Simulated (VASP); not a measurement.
# YTe (Fm-3m) in VASP: notebook

One crystal, YTe, is run at these levels: PBEsol, r2SCAN; tasks: electric field gradients.

Program: VASP 6.6.1. These are calculated values, not measurements. Logs are shortened: lines on timing, memory, paths and dates and some standing lists are left out, and cuts for length are marked.

## Step 1: Starting point

Symmetry: Fm-3m, No. 225, cubic system. The conventional cell has a = 6.161 Å, b = 6.161 Å, c = 6.161 Å, α = 90.00°, β = 90.00°, γ = 90.00°. Around Y (site symmetry m-3m) lie 6 Te at 3.08 Å. Te (site symmetry m-3m) is surrounded by 6 Y at 3.08 Å.

The cell comes from a database or a generator and needn't be the stable form of this composition.

## Step 2: Electric field gradients, PBEsol

Input file INCAR:

```
PREC     = Accurate       # precision mode
ENCUT    = 520            # plane-wave cutoff, eV
EDIFF    = 1E-8           # SCF threshold, eV
ISMEAR   = -1             # smearing method
SIGMA    = 0.08           # smearing width, eV
LREAL    = False          # projectors in reciprocal space
LASPH    = True           # aspherical terms in the spheres
NELM     = 80             # most SCF steps
ALGO     = Normal         # electronic algorithm
ISIF     = 2              # what is computed and relaxed
LWAVE    = False          # write WAVECAR
LCHARG   = False          # write CHGCAR
GGA      = PS             # functional
LEFG     = True         
NBANDS   = 16             # bands
```

Input file KPOINTS:

```
Automatic mesh
0
Gamma
  13 13 13
```

Input file POSCAR:

```
YTe
1.0
    0.0000000000      3.0803375100      3.0803375100
    3.0803375100      0.0000000000      3.0803375100
    3.0803375100      3.0803375100      0.0000000000
Y Te
1 1
Direct
    0.0000000000      0.0000000000      0.0000000000
    0.5000000000      0.5000000000      0.5000000000
```

Potentials or basis: VASP PAW PBE potentials, release 64 (Y_sv, Te).

The run is started by

```bash
> cat potpaw_PBE.64/Y_sv/POTCAR potpaw_PBE.64/Te/POTCAR > POTCAR
> mpirun -np 1 vasp_std > vasp.out
```

OUTCAR:

```text
PREC = Accurate
   ENCUT = 520
   EDIFF = 1E-8
   ISMEAR = -1
   LREAL = False
   LASPH = True
   NELM = 80
   ISIF = 2
   GGA = PS

 ion  position               nearest neighbor table
   1  0.000  0.000  0.000-   2 3.08   2 3.08   2 3.08   2 3.08   2 3.08   2 3.08
   2  0.500  0.500  0.500-   1 3.08   1 3.08   1 3.08   1 3.08   1 3.08   1 3.08

  LATTYP: Found a face centered cubic cell.
 ALAT       =     6.1606750200

  Lattice vectors:

 A1 = (   0.0000000000,   3.0803375100,   3.0803375100)
 A2 = (   3.0803375100,   0.0000000000,   3.0803375100)
 A3 = (   3.0803375100,   3.0803375100,   0.0000000000)

Analysis of symmetry for initial positions (statically):
=====================================================================
 Subroutine PRICEL returns:
 Original cell was already a primitive cell.

 Routine SETGRP: Setting up the symmetry group for a
 face centered cubic supercell.

 Subroutine GETGRP returns: Found 48 space group operations
 (whereof 48 operations were pure point group operations)
 out of a pool of 48 trial point group operations.

The static configuration has the point symmetry O_h .

Analysis of symmetry for dynamics (positions and initial velocities):
=====================================================================
 Subroutine PRICEL returns:
 Original cell was already a primitive cell.

 Routine SETGRP: Setting up the symmetry group for a
 face centered cubic supercell.

 Subroutine GETGRP returns: Found 48 space group operations
 (whereof 48 operations were pure point group operations)
 out of a pool of 48 trial point group operations.

The dynamic configuration has the point symmetry O_h .

 Subroutine INISYM returns: Found 48 space group operations
 (whereof 48 operations are pure point group operations),
 and found     1 'primitive' translations

----------------------------------------------------------------------------------------

                                     Primitive cell

  volume of cell :      58.4554

  direct lattice vectors                    reciprocal lattice vectors
     0.000000000  3.080337510  3.080337510    -0.162319875  0.162319875  0.162319875
     3.080337510  0.000000000  3.080337510     0.162319875 -0.162319875  0.162319875
     3.080337510  3.080337510  0.000000000     0.162319875  0.162319875 -0.162319875

  length of vectors
     4.356255083  4.356255083  4.356255083     0.281146271  0.281146271  0.281146271

  position of ions in fractional coordinates (direct lattice)
     0.000000000  0.000000000  0.000000000
     0.500000000  0.500000000  0.500000000

  ion indices of the primitive-cell ions
   primitive index   ion index
                 1           1
                 2           2

----------------------------------------------------------------------------------------

 KPOINTS: Automatic mesh

Automatic generation of k-mesh.
 Grid dimensions read from file:
 generate k-points for:   13   13   13

 Generating k-lattice:

  Cartesian coordinates                     Fractional coordinates (reciprocal lattice)
    -0.012486144  0.012486144  0.012486144     0.076923077  0.000000000  0.000000000
     0.012486144 -0.012486144  0.012486144     0.000000000  0.076923077  0.000000000
     0.012486144  0.012486144 -0.012486144     0.000000000  0.000000000  0.076923077

  Length of vectors
     0.021626636  0.021626636  0.021626636

  Shift w.r.t. Gamma in fractional coordinates (k-lattice)
     0.000000000  0.000000000  0.000000000

 Subroutine IBZKPT returns following result:
 ===========================================

 Found     84 irreducible k-points:

 Following reciprocal coordinates:
            Coordinates               Weight
  0.000000  0.000000  0.000000      1.000000
  0.076923  0.000000  0.000000      8.000000
  0.153846  0.000000  0.000000      8.000000
  0.230769  0.000000  0.000000      8.000000
  0.307692  0.000000  0.000000      8.000000
  0.384615  0.000000  0.000000      8.000000
[... 16 lines left out ...]
  0.384615  0.153846  0.000000     24.000000
  0.461538  0.153846  0.000000     24.000000
 [... further k-points ...]
   k-points           NKPTS =     84   k-points in BZ     NKDIM =     84   number of bands    NBANDS=     16
   number of dos      NEDOS =    301   number of ions     NIONS =      2
   total plane-waves  NPLWV =  32768
   dimension x,y,z NGX =    32 NGY =   32 NGZ =   32
   dimension x,y,z NGXF=    64 NGYF=   64 NGZF=   64
   ions per type =               1   1
   NGX,Y,Z   is equivalent  to a cutoff of  12.21, 12.21, 12.21 a.u.
   NGXF,Y,Z  is equivalent  to a cutoff of  24.42, 24.42, 24.42 a.u.
 SYSTEM =  unknown system
   PREC   = accura    normal or accurate (medium, high low for compatibility)
   ISTART =      0    job   : 0-new  1-cont  2-samecut
   ICHARG =      2    charge: 1-file 2-atom 10-const
   ISPIN  =      1    spin polarized calculation?
   LNONCOLLINEAR =      F non collinear calculations
   LSORBIT =      F    spin-orbit coupling
   LASPH  =      T    aspherical Exc in radial PAW
   ENCUT  =  520.0 eV  38.22 Ry    6.18 a.u.   8.10  8.10  8.10*2*pi/ulx,y,z
   NELM   =     80;   NELMIN=  2; NELMDL= -5     # of ELM steps
   EDIFF  = 0.1E-07   stopping-criterion for ELM
   LREAL  =      F    real-space projection
   EDIFFG = 0.1E-06   stopping-criterion for IOM
   NSW    =      0    number of steps for IOM
   IBRION =     -1    ionic relax: 0-MD 1-quasi-New 2-CG
   NFREE  =      0    steps in history (QN), initial steepest desc. (CG)
   ISIF   =      2    stress and relaxation
   ISYM   =      2    0-nonsym 1-usesym 2-fastsym
   POTIM  = 0.5000    time-step for ionic-motion
   TEBEG  =    0.0;   TEEND  =   0.0 temperature during run
   PSTRESS=    0.0 pullay stress
   NELECT =      17.0000    total number of electrons
   NUPDOWN=      -1.0000    fix difference up-down
   EMIN   =  10.00;   EMAX   =-10.00  energy-range for DOS
   EFERMI =   0.00;   METHOD = LEGACY
   ISMEAR =    -1;   SIGMA  =   0.08  broadening in eV -4-tet -1-fermi 0-gaus
   EFERMI_NEDOS =   21; number of points for ismear=-14 and -15
   IALGO  =     38    algorithm
   IMIX   =      4    mixing-type and parameters
     AMIX     =   0.40;   BMIX     =  1.00
     AMIX_MAG =   1.60;   BMIX_MAG =  1.00
  volume/ion in A,a.u.               =      29.23       197.24
  Fermi-wavevector in a.u.,A,eV,Ry     =   1.084633  2.049659 16.006286  1.176429
  Thomas-Fermi vector in A             =   2.220728
   LORBIT       =      0    0 simple, 1 ext, 2 COOP (PROOUT), +10 PAW based schemes
   GGA     = PS    functional components
   LHFCALC =     F    Hartree Fock is set to
   AEXX    =    0.0000 exact exchange contribution
   IVDW    =     0    specifies the selected vdW correction
   LEPSILON=     F    determine dielectric tensor
   LRPA    =     F    only Hartree local field effects (RPA)
 non-spin polarized calculation
  energy-cutoff  :      520.00
  volume of cell :       58.46
 maximum number of plane-waves:      1593
   NGX = 17   NGY = 17   NGZ = 17

 number of electron      17.0000000 magnetization

 Free energy of the ion-electron system (eV)
  ---------------------------------------------------
  ext. energy  EPLUGINS =         0.00000000
  ---------------------------------------------------
  free energy    TOTEN  =       -13.08502191 eV

  energy without entropy =      -13.05841960  energy(sigma->0) =      -13.07172075

 E-fermi :   6.6252     XC(G=0):  -9.9019

 val. band max:        6.6097050238   @ k =  -0.0769   0.0769   0.0000
 cond. band min:       6.6376086480   @ k =   0.3077   0.0769   0.0000
 fundamental gap:      0.0279036242
 Fermi energy:         6.6252114691

 k-point     1 :       0.0000    0.0000    0.0000
  band No.  band energies     occupation
      1     -37.1661      2.00000
      2     -17.1726      2.00000
      3     -17.1726      2.00000
      4     -17.1726      2.00000
      5      -6.5390      2.00000
      6       4.3908      2.00000
[... 8 lines left out ...]
     15      11.8162      0.00000
     16      16.6807      0.00000
[... 419 lines left out ...]
 k-point    24 :       0.4615    0.1538    0.0000
  band No.  band energies     occupation
      1     -37.1603      2.00000
      2     -17.2774      2.00000
      3     -17.1907      2.00000
      4     -17.1863      2.00000
      5      -5.5966      2.00000
      6       0.8226      2.00000
[... 8 lines left out ...]
     15      11.7334      0.00000
     16      12.8295      0.00000

 [... further k-points ...]

------------------------ aborting loop because EDIFF is reached ----------------------------------------

  FORCE on cell =-STRESS in cart. coord.  units (eV):
  Direction    XX          YY          ZZ          XY          YZ          ZX
  --------------------------------------------------------------------------------------
  -------------------------------------------------------------------------------------
  Total       -0.8775219     -0.8775219     -0.8775219     -0.0000000      0.0000000      0.0000000
  in kB      -24.0515823    -24.0515823    -24.0515823     -0.0000000      0.0000000      0.0000000
  external PRESSURE =     -24.0515823 kB  Pullay stress =       0.0000000 kB

 VOLUME and BASIS-vectors are now :
 -----------------------------------------------------------------------------
  energy-cutoff  :      520.00
  volume of cell :       58.46
      direct lattice vectors                 reciprocal lattice vectors
     0.000000000  3.080337510  3.080337510    -0.162319875  0.162319875  0.162319875
     3.080337510  0.000000000  3.080337510     0.162319875 -0.162319875  0.162319875
     3.080337510  3.080337510  0.000000000     0.162319875  0.162319875 -0.162319875

 POSITION                                       TOTAL-FORCE (eV/Angst)
 -----------------------------------------------------------------------------------
      0.00000      0.00000      0.00000         0.000000      0.000000      0.000000
      3.08034      3.08034      3.08034         0.000000      0.000000     -0.000000
 -----------------------------------------------------------------------------------
    total drift:                                0.000000     -0.000000     -0.000000

  FREE ENERGIE OF THE ION-ELECTRON SYSTEM (eV)
  ---------------------------------------------------
  free  energy   TOTEN  =       -13.0850219067 eV

  energy  without entropy=      -13.0584195961  energy(sigma->0) =      -13.07172075

 Electric field gradients (V/A^2)
---------------------------------------------------------------------
 ion       V_xx      V_yy      V_zz      V_xy      V_xz      V_yz
---------------------------------------------------------------------
   1      -0.000     0.000    -0.000     0.000     0.000     0.000
   2      -0.000    -0.000     0.000     0.000     0.000     0.000
---------------------------------------------------------------------

 Electric field gradients after diagonalization (V/A^2)
 (convention: |V_zz| > |V_xx| > |V_yy|)
----------------------------------------------------------------------
 ion       V_xx      V_yy      V_zz     asymmetry (V_yy - V_xx)/ V_zz
----------------------------------------------------------------------
   1      -0.000    -0.000     0.000       0.000
   2      -0.000    -0.000     0.000       0.000
----------------------------------------------------------------------

           NMR quadrupolar parameters

 Cq : quadrupolar parameter    Cq=e*Q*V_zz/h
 eta: asymmetry parameters     (V_yy - V_xx)/ V_zz
 Q  : nuclear electric quadrupole moment in mb (millibarn)
----------------------------------------------------------------------
 ion       Cq(MHz)       eta       Q (mb)
----------------------------------------------------------------------
   1       0.000       0.000       1.000
   2       0.000       0.000       1.000
----------------------------------------------------------------------
```

Wall time 40 s (1 thread of Intel Xeon 6975P-C (Granite Rapids), shared host); peak memory 0.24 GiB.

What came out:

- Free energy: -13.0850 eV
- Pressure: -2.4 GPa
- Band gap on the k mesh: none (metal or under the smearing width)

Electric field gradients, principal values (V/Å²):
```tsv
atom	Vxx	Vyy	Vzz
1 Y	0.000	0.000	0.000
2 Te	0.000	0.000	0.000
```

Caveat: the PAW data sets were made with another functional, which shifts forces and pressure a little.

[end of part 1 of 3]
